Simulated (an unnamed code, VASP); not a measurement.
# La2O3 in two plane-wave programs, part 3 of 3

One calculation is typed for both programs; each brings its own data sets. How far apart do they land? The cell is taken from a series of runs on this material, whose earlier steps may have relaxed, scaled, displaced or heated it; both programs get it as it stands.

VASP 6.6.1 and the unnamed code.

So far: Starting point; the unnamed code: zone-centre phonons, PBE; VASP: zone-centre phonons, PBE.

**3. VASP: zone-centre phonons, PBE (continued)**

Level of this step: PBE; plane waves and PAW (O, La) (VASP).

Numbers of over 12 decimals in the logs are rounded to 6 here.

Parts of OUTCAR (step 3):

```text
ion  position               nearest neighbor table
   1  0.667  0.333  0.353-   5 2.35   5 2.35   5 2.35   4 2.43
   2  0.333  0.667  0.647-   4 2.35   4 2.35   4 2.35   5 2.43
   3  1.000  1.000  0.000-   4 2.70   5 2.70   5 2.70   4 2.70   4 2.70   5 2.70
   4  0.667  0.333  0.756-   2 2.35   2 2.35   2 2.35   1 2.43   3 2.70   3 2.70   3 2.70
   5  0.333  0.667  0.244-   1 2.35   1 2.35   1 2.35   2 2.43   3 2.70   3 2.70   3 2.70

  LATTYP: Found a hexagonal cell.
 ALAT       =     3.9108000051
 C/A-ratio  =     1.5421823038

 Subroutine GETGRP returns: Found 12 space group operations
 (whereof 12 operations were pure point group operations)

The static configuration has the point symmetry D_3d.

 Found     43 irreducible k-points:

   k-points           NKPTS =     43   k-points in BZ     NKDIM =     43   number of bands    NBANDS=     26

   dimension x,y,z NGX =    32 NGY =   32 NGZ =   48
   dimension x,y,z NGXF=    64 NGYF=   64 NGZF=   96

   ENCUT  =  600.0 eV  44.10 Ry    6.64 a.u.   7.81  7.81 12.05*2*pi/ulx,y,z

   NELECT =      40.0000    total number of electrons

 k-points in reciprocal lattice and weights: Automatic mesh
   0.00000000  0.00000000  0.00000000       0.003
   0.11111111 -0.00000000  0.00000000       0.019
   0.22222222 -0.00000000  0.00000000       0.019
   0.33333333 -0.00000000  0.00000000       0.019
   0.44444444 -0.00000000  0.00000000       0.019
   0.11111111  0.11111111  0.00000000       0.019
   0.22222222  0.11111111  0.00000000       0.037
   0.33333333  0.11111111  0.00000000       0.037
   0.44444444  0.11111111  0.00000000       0.019
[...]
0.33333333  0.22222222  0.50000000       0.037
   0.33333333  0.33333333  0.50000000       0.006

 average (electrostatic) potential at core
       1 -66.8485       2 -66.8485       3 -66.3583       4 -94.5992       5 -94.5992

 Eigenvectors and eigenvalues of the dynamical matrix
 ----------------------------------------------------

   1 f  =   13.249806 THz    83.250983 2PiTHz  441.965938 cm-1    54.796768 meV
             X         Y         Z           dx          dy          dz
      1.955400  1.128951  2.129151     0.000000    0.000000    0.537976
     -0.000000  2.257901  3.902016    -0.000000   -0.000000    0.537976
      1.955400  3.386852  0.000000    -0.000000   -0.000000   -0.640536
      1.955400  1.128951  4.557292     0.000000   -0.000000   -0.073750
     -0.000000  2.257901  1.473874    -0.000000   -0.000000   -0.073750

   2 f  =   11.927412 THz    74.942143 2PiTHz  397.855655 cm-1    49.327792 meV
             X         Y         Z           dx          dy          dz
      1.955400  1.128951  2.129151    -0.229897   -0.660201    0.000000
     -0.000000  2.257901  3.902016     0.229897    0.660201   -0.000000
      1.955400  3.386852  0.000000     0.000000    0.000000    0.000000
      1.955400  1.128951  4.557292    -0.034929   -0.100308    0.000000
     -0.000000  2.257901  1.473874     0.034929    0.100308   -0.000000

   3 f  =   11.927412 THz    74.942143 2PiTHz  397.855655 cm-1    49.327792 meV
             X         Y         Z           dx          dy          dz
      1.955400  1.128951  2.129151     0.660201   -0.229897   -0.000000
     -0.000000  2.257901  3.902016    -0.660201    0.229897    0.000000
      1.955400  3.386852  0.000000    -0.000000   -0.000000   -0.000000
      1.955400  1.128951  4.557292     0.100308   -0.034929   -0.000000
     -0.000000  2.257901  1.473874    -0.100308    0.034929    0.000000

   4 f  =   11.747730 THz    73.813165 2PiTHz  391.862096 cm-1    48.584686 meV
             X         Y         Z           dx          dy          dz
      1.955400  1.128951  2.129151    -0.000000   -0.000000   -0.690333
     -0.000000  2.257901  3.902016     0.000000    0.000000    0.690333
      1.955400  3.386852  0.000000    -0.000000   -0.000000   -0.000000
      1.955400  1.128951  4.557292    -0.000000   -0.000000   -0.153102
     -0.000000  2.257901  1.473874    -0.000000    0.000000    0.153102

   5 f  =   10.933865 THz    68.699502 2PiTHz  364.714490 cm-1    45.218813 meV
             X         Y         Z           dx          dy          dz
      1.955400  1.128951  2.129151     0.212908    0.611417   -0.000000
     -0.000000  2.257901  3.902016     0.212908    0.611417   -0.000000
      1.955400  3.386852  0.000000    -0.107982   -0.310097    0.000000
      1.955400  1.128951  4.557292    -0.053965   -0.154973   -0.000000
     -0.000000  2.257901  1.473874    -0.053965   -0.154973   -0.000000

   6 f  =   10.933865 THz    68.699502 2PiTHz  364.714490 cm-1    45.218813 meV
             X         Y         Z           dx          dy          dz
      1.955400  1.128951  2.129151     0.611417   -0.212908    0.000000
     -0.000000  2.257901  3.902016     0.611417   -0.212908   -0.000000
      1.955400  3.386852  0.000000    -0.310097    0.107982    0.000000
      1.955400  1.128951  4.557292    -0.154973    0.053965    0.000000
     -0.000000  2.257901  1.473874    -0.154973    0.053965    0.000000

   7 f  =    5.957637 THz    37.432935 2PiTHz  198.725367 cm-1    24.638794 meV
             X         Y         Z           dx          dy          dz
      1.955400  1.128951  2.129151     0.000000   -0.000000   -0.401768
     -0.000000  2.257901  3.902016     0.000000   -0.000000   -0.401768
      1.955400  3.386852  0.000000     0.000000   -0.000000   -0.735100
      1.955400  1.128951  4.557292    -0.000000    0.000000    0.261528
     -0.000000  2.257901  1.473874    -0.000000    0.000000    0.261528

   8 f  =    5.938979 THz    37.315707 2PiTHz  198.103022 cm-1    24.561633 meV
             X         Y         Z           dx          dy          dz
      1.955400  1.128951  2.129151    -0.058326   -0.167505    0.000000
     -0.000000  2.257901  3.902016    -0.058326   -0.167505    0.000000
      1.955400  3.386852  0.000000    -0.301721   -0.866500    0.000000
      1.955400  1.128951  4.557292     0.071753    0.206064   -0.000000
     -0.000000  2.257901  1.473874     0.071753    0.206064   -0.000000

   9 f  =    5.938979 THz    37.315707 2PiTHz  198.103022 cm-1    24.561633 meV
             X         Y         Z           dx          dy          dz
      1.955400  1.128951  2.129151     0.167505   -0.058326    0.000000
     -0.000000  2.257901  3.902016     0.167505   -0.058326    0.000000
      1.955400  3.386852  0.000000     0.866500   -0.301721    0.000000
      1.955400  1.128951  4.557292    -0.206064    0.071753   -0.000000
     -0.000000  2.257901  1.473874    -0.206064    0.071753   -0.000000

  10 f  =    5.818235 THz    36.557047 2PiTHz  194.075423 cm-1    24.062275 meV
             X         Y         Z           dx          dy          dz
      1.955400  1.128951  2.129151     0.000000   -0.000000   -0.153102
     -0.000000  2.257901  3.902016     0.000000   -0.000000    0.153102
      1.955400  3.386852  0.000000     0.000000   -0.000000    0.000000
      1.955400  1.128951  4.557292    -0.000000    0.000000    0.690333
     -0.000000  2.257901  1.473874     0.000000   -0.000000   -0.690333

  11 f  =    3.135497 THz    19.700911 2PiTHz  104.588932 cm-1    12.967369 meV
             X         Y         Z           dx          dy          dz
      1.955400  1.128951  2.129151     0.034921    0.100311   -0.000000
     -0.000000  2.257901  3.902016    -0.034921   -0.100311   -0.000000
      1.955400  3.386852  0.000000     0.000000   -0.000000   -0.000000
      1.955400  1.128951  4.557292    -0.229840   -0.660221    0.000000
     -0.000000  2.257901  1.473874     0.229840    0.660221   -0.000000

  12 f  =    3.135497 THz    19.700911 2PiTHz  104.588932 cm-1    12.967369 meV
             X         Y         Z           dx          dy          dz
      1.955400  1.128951  2.129151     0.100311   -0.034921    0.000000
     -0.000000  2.257901  3.902016    -0.100311    0.034921    0.000000
      1.955400  3.386852  0.000000     0.000000    0.000000    0.000000
      1.955400  1.128951  4.557292    -0.660221    0.229840    0.000000
     -0.000000  2.257901  1.473874     0.660221   -0.229840    0.000000

  13 f/i=    0.004080 THz     0.025634 2PiTHz    0.136086 cm-1     0.016872 meV
             X         Y         Z           dx          dy          dz
      1.955400  1.128951  2.129151     0.000000   -0.000000    0.221732
     -0.000000  2.257901  3.902016     0.000000   -0.000000    0.221732
      1.955400  3.386852  0.000000     0.000000   -0.000000    0.222130
      1.955400  1.128951  4.557292     0.000000   -0.000000    0.652812
     -0.000000  2.257901  1.473874     0.000000   -0.000000    0.652812

  14 f/i=    0.017858 THz     0.112208 2PiTHz    0.595694 cm-1     0.073857 meV
             X         Y         Z           dx          dy          dz
      1.955400  1.128951  2.129151     0.222126   -0.006260   -0.000000
     -0.000000  2.257901  3.902016     0.222126   -0.006260   -0.000000
      1.955400  3.386852  0.000000     0.224234   -0.006320   -0.000000
      1.955400  1.128951  4.557292     0.652014   -0.018376   -0.000000
     -0.000000  2.257901  1.473874     0.652014   -0.018376   -0.000000

  15 f/i=    0.017858 THz     0.112208 2PiTHz    0.595694 cm-1     0.073857 meV
             X         Y         Z           dx          dy          dz
      1.955400  1.128951  2.129151     0.006260    0.222126    0.000000
     -0.000000  2.257901  3.902016     0.006260    0.222126    0.000000
      1.955400  3.386852  0.000000     0.006320    0.224234    0.000000
      1.955400  1.128951  4.557292     0.018376    0.652014    0.000000
     -0.000000  2.257901  1.473874     0.018376    0.652014    0.000000

 MACROSCOPIC STATIC DIELECTRIC TENSOR IONIC CONTRIBUTION
 ------------------------------------------------------
          20.169671     0.000000     0.000000
           0.000000    20.169671     0.000000
           0.000000     0.000000    21.577681
 ------------------------------------------------------

 ELASTIC MODULI CONTR FROM IONIC RELAXATION (kBar)
 Direction    XX          YY          ZZ          XY          YZ          ZX
 --------------------------------------------------------------------------------
 XX        -427.0396    257.4380    -78.8016     -0.0000    186.3071      0.0000
 YY         257.4380   -427.0396    -78.8016     -0.0000   -186.3071     -0.0000
 ZZ         -78.8016    -78.8016   -290.5576     -0.0000     -0.0000      0.0000
 XY          -0.0000     -0.0000     -0.0000   -342.2388     -0.0000    192.1445
 YZ         186.3071   -186.3071     -0.0000     -0.0000   -116.4801     -0.0000
 ZX           0.0000     -0.0000      0.0000    192.1445     -0.0000   -121.4377
 --------------------------------------------------------------------------------

 PIEZOELECTRIC TENSOR IONIC CONTR  for field in x, y, z        (C/m^2)
          XX          YY          ZZ          XY          YZ          ZX
  --------------------------------------------------------------------------------
  x    -0.00000     0.00000    -0.00000    -0.00000     0.00000     0.00000
  y     0.00000    -0.00000    -0.00000    -0.00000     0.00000     0.00000
  z     0.00000    -0.00000    -0.00000    -0.00000    -0.00000     0.00000
```

**4. Differences**

Known differences besides the potentials themselves: fixed occupations in the unnamed code, narrow Gaussian smearing in VASP; VASP's response is taken on the typed mesh, the unnamed code refines its own for the field response alone; the cutoff is 420 eV in the unnamed code and 600 eV in VASP; VASP's log repeats an internal error in its field response. Total energies have different zeros and are not compared.

Both answers:

```
                                     quantity  unnamed  VASP  difference
                                        ε∞ xx    4.86   4.83     +0.44 %
                                        ε∞ yy    4.86   4.83     +0.44 %
                                        ε∞ zz    4.77   4.74     +0.58 %
 Born charge of O1 (mean of the diagonal) (e)   -2.77  -2.76       -0.01
Born charge of La4 (mean of the diagonal) (e)    4.12   4.12       -0.01
```

Zone-centre modes by rising frequency (cm⁻¹; imaginary ones negative):

```
program                                                                                                 modes
 unnamed    0.0, 0.0, 0.0, 104.5, 104.5, 194.2, 199.0, 199.3, 199.3, 365.5, 365.5, 391.8, 398.5, 398.5, 441.9
   VASP  -0.6, -0.6, -0.1, 104.6, 104.6, 194.1, 198.1, 198.1, 198.7, 364.7, 364.7, 391.9, 397.9, 397.9, 442.0
```

The two lists differ in the order or number of single and degenerate modes, so they aren't paired one by one; the r.m.s. figure in the results sets the two lists side by side in order.

**5. Outcome**

* r.m.s. difference of the optical zone-centre modes, each program's sorted by frequency (zone-centre phonons, PBE): 0.64 cm⁻¹
* difference in ε∞ zz (zone-centre phonons, PBE): +0.6 %

What this shows: The r.m.s. difference of the optical zone-centre modes, each program's sorted by frequency is 0.64 cm⁻¹ (zone-centre phonons, PBE). Among the rows given in per cent, the largest difference of the zone-centre phonons, PBE pair is in ε∞ zz, +0.6 %. How closely two codes agree says nothing of how well the functional describes the real material.

Measured cost of the runs behind these results (PBE, La2O3, 5 atoms, k-mesh 9×9×4), on shared hosts:

| program | run | cutoff | hardware | wall time |
| --- | --- | --- | --- | --- |
| VASP | DFPT phonons and dielectric response | 600 eV | 2 MPI ranks of Intel Xeon Platinum 8488C (Sapphire Rapids) | not given |
| unnamed code | DFPT phonons | 420 eV | 4 threads of Intel Xeon 6975P-C (Granite Rapids) | 49 s |

[Lines on the potential files, build, host, timing and source positions are cut from VASP's logs without a mark.]

[Logs are printed without paths, hosts, clocks, repeated set-up lines and the standing remarks that a program may print on its own settings, such as how far it seeks lower states.]

[Hosts, paths, dates, database ids (printed as entryN), source tags and the programs' standing remarks are cut or masked in the printed files.]

[VASP runs that did not converge can be left out without a line of their own.]
